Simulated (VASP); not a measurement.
# P2W (C2/m) in VASP: relaxation of cell and atoms with PBEsol

Aim: the relaxation of cell and atoms of P2W with PBEsol.

All numbers are computed with VASP 6.6.1; they aren't measurements. Logs are shortened: lines on timing, memory, paths and dates and some standing lists are left out, and cuts for length are marked.

## (1) The cell of the first run

Symmetry: C2/m, No. 12, monoclinic system. The conventional cell has a = 8.500 Å, b = 3.168 Å, c = 7.466 Å, α = 90.00°, β = 119.37°, γ = 90.00°. Within 2.9 Å of P (site symmetry m) lie 3 P at 2.19 to 2.63 Å and 3 W at 2.46 to 2.48 Å. Within 3.6 Å of P (site symmetry m) lie 5 W at 2.49 to 2.64 Å and 10 P at 2.76 to 3.52 Å. Within 3.2 Å of W (site symmetry m) lie 8 P at 2.46 to 2.64 Å and 3 W at 2.93 to 3.17 Å.

## (2) Relaxation of cell and atoms, PBEsol

INCAR

```
SYSTEM = P2W
PREC = Accurate
ENCUT = 600
EDIFF = 1E-7
ISMEAR = 0
SIGMA = 0.1
LREAL = .False.
LASPH = .True.
NELM = 60
ALGO = Fast
ISIF = 3
LWAVE = .False.
LCHARG = .False.
GGA = PS
IBRION = 2
NSW = 100
EDIFFG = -0.005
```

KPOINTS

```
regular mesh
0
Gamma
  12 12 6
  0 0 0
```

POSCAR

```
P2W
1.0
    4.2499995511     -1.5839998327      0.0000000000
    4.2499995511      1.5839998327      0.0000000000
   -3.6613396132      0.0000000000      6.5065893128
P W
4 2
Direct
    0.1380000000      0.1380000000      0.0241000000
    0.8620000000      0.8620000000      0.9759000000
    0.5988000000      0.5988000000      0.3968000000
    0.4012000000      0.4012000000      0.6032000000
    0.8418000000      0.8418000000      0.2935000000
    0.1582000000      0.1582000000      0.7065000000
```

Potentials or basis: VASP PAW PBE potentials, release 64 (P, W_sv).

Launch:

```
cat potpaw_PBE.64/P/POTCAR potpaw_PBE.64/W_sv/POTCAR > POTCAR
mpirun -np 1 vasp_std > vasp.out
```

OUTCAR:

```text
SYSTEM = P2W
   PREC = Accurate
   ENCUT = 600
   EDIFF = 1E-7
   ISMEAR = 0
   LREAL = .False.
   LASPH = .True.
   NELM = 60
   ISIF = 3
   GGA = PS
   IBRION = 2
   NSW = 100
   EDIFFG = -0.005

 ion  position               nearest neighbor table
   1  0.138  0.138  0.024-   2 2.19   6 2.46   5 2.48   5 2.48   2 2.63   2 2.63
   2  0.862  0.862  0.976-   1 2.19   5 2.46   6 2.48   6 2.48   1 2.63   1 2.63
   3  0.599  0.599  0.397-   5 2.49   5 2.49   5 2.53   6 2.64   6 2.64   4 2.76   4 2.76   4 2.78

   4  0.401  0.401  0.603-   6 2.49   6 2.49   6 2.53   5 2.64   5 2.64   3 2.76   3 2.76   3 2.78

   5  0.842  0.842  0.294-   2 2.46   1 2.48   1 2.48   3 2.49   3 2.49   3 2.53   4 2.64   4 2.64
                             6 2.93
   6  0.158  0.158  0.706-   1 2.46   2 2.48   2 2.48   4 2.49   4 2.49   4 2.53   3 2.64   3 2.64
                             5 2.93

  LATTYP: Found a base centered monoclinic cell.
 ALAT       =     8.4999991022
 B/A-ratio  =     0.3727058824
 C/A-ratio  =     0.8783526892
 COS(beta)  =    -0.4904019622

  Lattice vectors:

 A1 = (   4.2499995511,  -1.5839998327,   0.0000000000)
 A2 = (   4.2499995511,   1.5839998327,   0.0000000000)
 A3 = (  -3.6613396132,   0.0000000000,   6.5065893128)

Analysis of symmetry for initial positions (statically):
=====================================================================
 Subroutine PRICEL returns:
 Original cell was already a primitive cell.

 Routine SETGRP: Setting up the symmetry group for a
 base centered monoclinic supercell.

 Subroutine GETGRP returns: Found  4 space group operations
 (whereof  4 operations were pure point group operations)
 out of a pool of  4 trial point group operations.

The static configuration has the point symmetry C_2h.

Analysis of symmetry for dynamics (positions and initial velocities):
=====================================================================
 Subroutine PRICEL returns:
 Original cell was already a primitive cell.

 Routine SETGRP: Setting up the symmetry group for a
 base centered monoclinic supercell.

 Subroutine GETGRP returns: Found  4 space group operations
 (whereof  4 operations were pure point group operations)
 out of a pool of  4 trial point group operations.

The dynamic configuration has the point symmetry C_2h.

 Subroutine INISYM returns: Found  4 space group operations
 (whereof  4 operations are pure point group operations),
 and found     1 'primitive' translations

----------------------------------------------------------------------------------------

                                     Primitive cell

  volume of cell :      87.6047

  direct lattice vectors                    reciprocal lattice vectors
     4.249999551 -1.583999833  0.000000000     0.117647071 -0.315656599  0.066201486
     4.249999551  1.583999833  0.000000000     0.117647071  0.315656599  0.066201486
    -3.661339613  0.000000000  6.506589313     0.000000000  0.000000000  0.153690352

  length of vectors
     4.535587245  4.535587245  7.465997070     0.343311169  0.343311169  0.153690352

  position of ions in fractional coordinates (direct lattice)
     0.138000000  0.138000000  0.024100000
     0.862000000  0.862000000  0.975900000
     0.598800000  0.598800000  0.396800000
     0.401200000  0.401200000  0.603200000
     0.841800000  0.841800000  0.293500000
     0.158200000  0.158200000  0.706500000

  ion indices of the primitive-cell ions
   primitive index   ion index
                 1           1
                 2           2
                 3           3
                 4           4
                 5           5
                 6           6

----------------------------------------------------------------------------------------

 KPOINTS: regular mesh

Automatic generation of k-mesh.
 Grid dimensions read from file:
 generate k-points for:   12   12    6

 Generating k-lattice:

  Cartesian coordinates                     Fractional coordinates (reciprocal lattice)
     0.009803923 -0.026304717  0.005516791     0.083333333 -0.000000000 -0.000000000
     0.009803923  0.026304717  0.005516791    -0.000000000  0.083333333 -0.000000000
     0.000000000  0.000000000  0.025615059     0.000000000  0.000000000  0.166666667

  Length of vectors
     0.028609264  0.028609264  0.025615059

  Shift w.r.t. Gamma in fractional coordinates (k-lattice)
     0.000000000  0.000000000  0.000000000

 Subroutine IBZKPT returns following result:
 ===========================================

 Found    242 irreducible k-points:

 Following reciprocal coordinates:
            Coordinates               Weight
  0.000000  0.000000  0.000000      1.000000
  0.083333  0.000000  0.000000      4.000000
  0.166667  0.000000  0.000000      4.000000
  0.250000  0.000000  0.000000      4.000000
  0.333333  0.000000  0.000000      4.000000
  0.416667 -0.000000  0.000000      4.000000
[... 16 lines left out ...]
  0.500000  0.166667  0.000000      4.000000
 -0.416667  0.166667 -0.000000      4.000000
 [... further k-points ...]
   k-points           NKPTS =    242   k-points in BZ     NKDIM =    242   number of bands    NBANDS=     28
   number of dos      NEDOS =    301   number of ions     NIONS =      6
   total plane-waves  NPLWV =  77760
   dimension x,y,z NGX =    36 NGY =   36 NGZ =   60
   dimension x,y,z NGXF=    72 NGYF=   72 NGZF=  120
   ions per type =               4   2
   NGX,Y,Z   is equivalent  to a cutoff of  13.20, 13.20, 13.36 a.u.
   NGXF,Y,Z  is equivalent  to a cutoff of  26.39, 26.39, 26.72 a.u.
 SYSTEM =  P2W
   PREC   = accura    normal or accurate (medium, high low for compatibility)
   ISTART =      0    job   : 0-new  1-cont  2-samecut
   ICHARG =      2    charge: 1-file 2-atom 10-const
   ISPIN  =      1    spin polarized calculation?
   LNONCOLLINEAR =      F non collinear calculations
   LSORBIT =      F    spin-orbit coupling
   LASPH  =      T    aspherical Exc in radial PAW
   ENCUT  =  600.0 eV  44.10 Ry    6.64 a.u.   9.06  9.06 14.91*2*pi/ulx,y,z
   NELM   =     60;   NELMIN=  2; NELMDL= -5     # of ELM steps
   EDIFF  = 0.1E-06   stopping-criterion for ELM
   LREAL  =      F    real-space projection
   EDIFFG = -.5E-02   stopping-criterion for IOM
   NSW    =    100    number of steps for IOM
   IBRION =      2    ionic relax: 0-MD 1-quasi-New 2-CG
   NFREE  =      1    steps in history (QN), initial steepest desc. (CG)
   ISIF   =      3    stress and relaxation
   ISYM   =      2    0-nonsym 1-usesym 2-fastsym
   POTIM  = 0.5000    time-step for ionic-motion
   TEBEG  =    0.0;   TEEND  =   0.0 temperature during run
   PSTRESS=    0.0 pullay stress
   NELECT =      48.0000    total number of electrons
   NUPDOWN=      -1.0000    fix difference up-down
   EMIN   =  10.00;   EMAX   =-10.00  energy-range for DOS
   EFERMI =   0.00;   METHOD = LEGACY
   ISMEAR =     0;   SIGMA  =   0.10  broadening in eV -4-tet -1-fermi 0-gaus
   EFERMI_NEDOS =   21; number of points for ismear=-14 and -15
   IALGO  =     68    algorithm
   IMIX   =      4    mixing-type and parameters
     AMIX     =   0.40;   BMIX     =  1.00
     AMIX_MAG =   1.60;   BMIX_MAG =  1.00
  volume/ion in A,a.u.               =      14.60        98.53
  Fermi-wavevector in a.u.,A,eV,Ry     =   1.339613  2.531502 24.416522  1.794564
  Thomas-Fermi vector in A             =   2.467991
   LORBIT       =      0    0 simple, 1 ext, 2 COOP (PROOUT), +10 PAW based schemes
   GGA     = PS    functional components
   LHFCALC =     F    Hartree Fock is set to
   AEXX    =    0.0000 exact exchange contribution
   IVDW    =     0    specifies the selected vdW correction
   LEPSILON=     F    determine dielectric tensor
   LRPA    =     F    only Hartree local field effects (RPA)
 conjugate gradient relaxation of ions
 non-spin polarized calculation
 RMM-DIIS sequential band-by-band and
 Gauss-broadening in eV      SIGMA  =   0.10
  energy-cutoff  :      600.00
  volume of cell :       87.60
 maximum number of plane-waves:      2956
   NGX = 19   NGY = 19   NGZ = 29

--------------------------------------- Ionic step        1  -------------------------------------------

 number of electron      48.0000000 magnetization

 Free energy of the ion-electron system (eV)
  ---------------------------------------------------
  ext. energy  EPLUGINS =         0.00000000
  ---------------------------------------------------
  free energy    TOTEN  =       -53.48038946 eV

  energy without entropy =      -53.47282943  energy(sigma->0) =      -53.47660945

------------------------ aborting loop because EDIFF is reached ----------------------------------------

  FORCE on cell =-STRESS in cart. coord.  units (eV):
  Direction    XX          YY          ZZ          XY          YZ          ZX
  --------------------------------------------------------------------------------------
  -------------------------------------------------------------------------------------
  Total       -1.3110741     -1.2453207     -0.9486665      0.0000000      0.0000000      0.0844280
  in kB      -23.9778602    -22.7753143    -17.3498906      0.0000000      0.0000000      1.5440793
  external PRESSURE =     -21.3676884 kB  Pullay stress =       0.0000000 kB
[... 101 lines left out ...]
  FREE ENERGIE OF THE ION-ELECTRON SYSTEM (eV)
  ---------------------------------------------------
  free  energy   TOTEN  =       -53.4875133110 eV

  energy  without entropy=      -53.4801711041  energy(sigma->0) =      -53.48384221

[... ionic steps 4 to 7 ...]

--------------------------------------- Ionic step        8  -------------------------------------------

 number of electron      48.0000000 magnetization

------------------------ aborting loop because EDIFF is reached ----------------------------------------
[... 75 lines left out ...]
--------------------------------------- Ionic step       10  -------------------------------------------

 number of electron      48.0000000 magnetization

 Free energy of the ion-electron system (eV)
  ---------------------------------------------------
  ext. energy  EPLUGINS =         0.00000000
  ---------------------------------------------------
  free energy    TOTEN  =       -53.49050872 eV

  energy without entropy =      -53.48321610  energy(sigma->0) =      -53.48686241

 E-fermi :  10.8344     XC(G=0): -12.3589

 val. band max:       10.8256588274   @ k =  -0.1667   0.3333   0.1667
 cond. band min:      10.8406554860   @ k =  -0.3333   0.1667  -0.0000
 fundamental gap:      0.0149966586
 Fermi energy:        10.8343612286

 k-point     1 :       0.0000    0.0000    0.0000
  band No.  band energies     occupation
      1     -63.3203      2.00000
      2     -63.3065      2.00000
      3     -27.8114      2.00000
      4     -27.5728      2.00000
      5     -27.5637      2.00000
      6     -27.5424      2.00000
[... 733 lines left out ...]
     27      12.9291      0.00000
     28      13.1094      0.00000

 [... further k-points ...]

------------------------ aborting loop because EDIFF is reached ----------------------------------------

  FORCE on cell =-STRESS in cart. coord.  units (eV):
  Direction    XX          YY          ZZ          XY          YZ          ZX
  --------------------------------------------------------------------------------------
  -------------------------------------------------------------------------------------
  Total       -0.0110803     -0.0168526     -0.0197008      0.0000000      0.0000000      0.0009720
  in kB       -0.2048238     -0.3115282     -0.3641786      0.0000000      0.0000000      0.0179672
  external PRESSURE =      -0.2935102 kB  Pullay stress =       0.0000000 kB
[... 21 lines left out ...]
  FREE ENERGIE OF THE ION-ELECTRON SYSTEM (eV)
  ---------------------------------------------------
  free  energy   TOTEN  =       -53.4905087166 eV

  energy  without entropy=      -53.4832160953  energy(sigma->0) =      -53.48686241

 reached required accuracy - stopping structural energy minimisation
```

It took 2.5 h on 1 thread of Oxide Virtual Turin-like, shared host; peak memory 0.69 GiB.

What came out:

| Property | Result |
| --- | --- |
| Free energy | -53.4905 eV |
| Relaxed volume | 14.45 Å³/atom |
| Relaxed cell | a = 4.514 Å, b = 4.514 Å, c = 7.454 Å, α = 117.24°, β = 117.24°, γ = 40.83° |
| Space group after relaxing (to 0.1 Å) | C2/m (No. 12) |
| Energy gained by relaxing | 1.7 meV/atom |
| Ionic steps | 10 |
| Pressure after relaxing | 0.0 GPa |
| Largest force after relaxing | 0.003 eV/Å |
| Band gap on the k mesh | zero (bands 24 and 25 overlap by 0.67 eV) |

Forces on the atoms (eV/Å):
```
P    0.001  0.000  0.003
P   -0.001  0.000 -0.003
P   -0.002  0.000  0.000
P    0.002  0.000  0.000
W    0.001  0.000 -0.001
W   -0.001  0.000  0.001
```

The path:
| step | energy change (eV) | largest force (eV/Å) | pressure (GPa) | volume (Å³) |
| --- | --- | --- | --- | --- |
| 1 | 0.0000 | 0.1444 | -2.14 | 87.60 |
| 2 | 0.0111 | 0.1923 | 4.12 | 85.16 |
| 3 | -0.0071 | 0.1467 | 0.18 | 86.65 |
| 4 | -0.0091 | 0.0735 | 0.07 | 86.63 |
| 5 | -0.0092 | 0.0828 | 0.03 | 86.63 |
| 6 | -0.0099 | 0.0333 | -0.01 | 86.65 |
| 7 | -0.0100 | 0.0395 | -0.03 | 86.67 |
| 8 | -0.0101 | 0.0208 | 0.05 | 86.64 |
| 9 | -0.0101 | 0.0049 | 0.02 | 86.66 |
| 10 | -0.0101 | 0.0032 | -0.03 | 86.67 |

Final structure:
```
CELL_PARAMETERS angstrom
4.23088 -1.57475 0.00153
4.23088 1.57475 0.00153
-3.64254 0.00000 6.50308
ATOMIC_POSITIONS crystal
P 0.13844 0.13844 0.02453
P 0.86156 0.86156 0.97547
P 0.60115 0.60115 0.39937
P 0.39885 0.39885 0.60064
W 0.84236 0.84236 0.29376
W 0.15764 0.15764 0.70624
```

Levels at points of the mesh, in eV from the Fermi level:
| k point | band 21 | band 22 | band 23 | band 24 | band 25 | band 26 | band 27 | band 28 |
| --- | --- | --- | --- | --- | --- | --- | --- | --- |
| (0.00, 0.00, 0.00) | -2.31 | -2.19 | -1.86 | -0.31 | 0.46 | 1.11 | 1.79 | 2.95 |
| (0.50, 0.00, 0.00) | -3.53 | -2.86 | -1.94 | 0.33 | 1.64 | 1.74 | 2.09 | 2.47 |
| (0.50, 0.50, 0.00) | -1.88 | -1.14 | -1.03 | -0.43 | -0.26 | 1.53 | 1.98 | 2.00 |
| (0.00, 0.00, 0.50) | -3.01 | -1.52 | -1.41 | -1.03 | 1.48 | 1.78 | 2.10 | 2.33 |
| (0.50, 0.00, 0.50) | -3.11 | -2.73 | -1.80 | -0.96 | 0.72 | 1.41 | 2.23 | 2.96 |
| (0.50, 0.50, 0.50) | -1.96 | -1.92 | -0.96 | -0.45 | 0.64 | 1.15 | 1.24 | 2.26 |

Caveat: the PAW data sets were made with another functional, which shifts forces and pressure a little; spin-orbit coupling is left out, which moves the levels of the heavy elements.
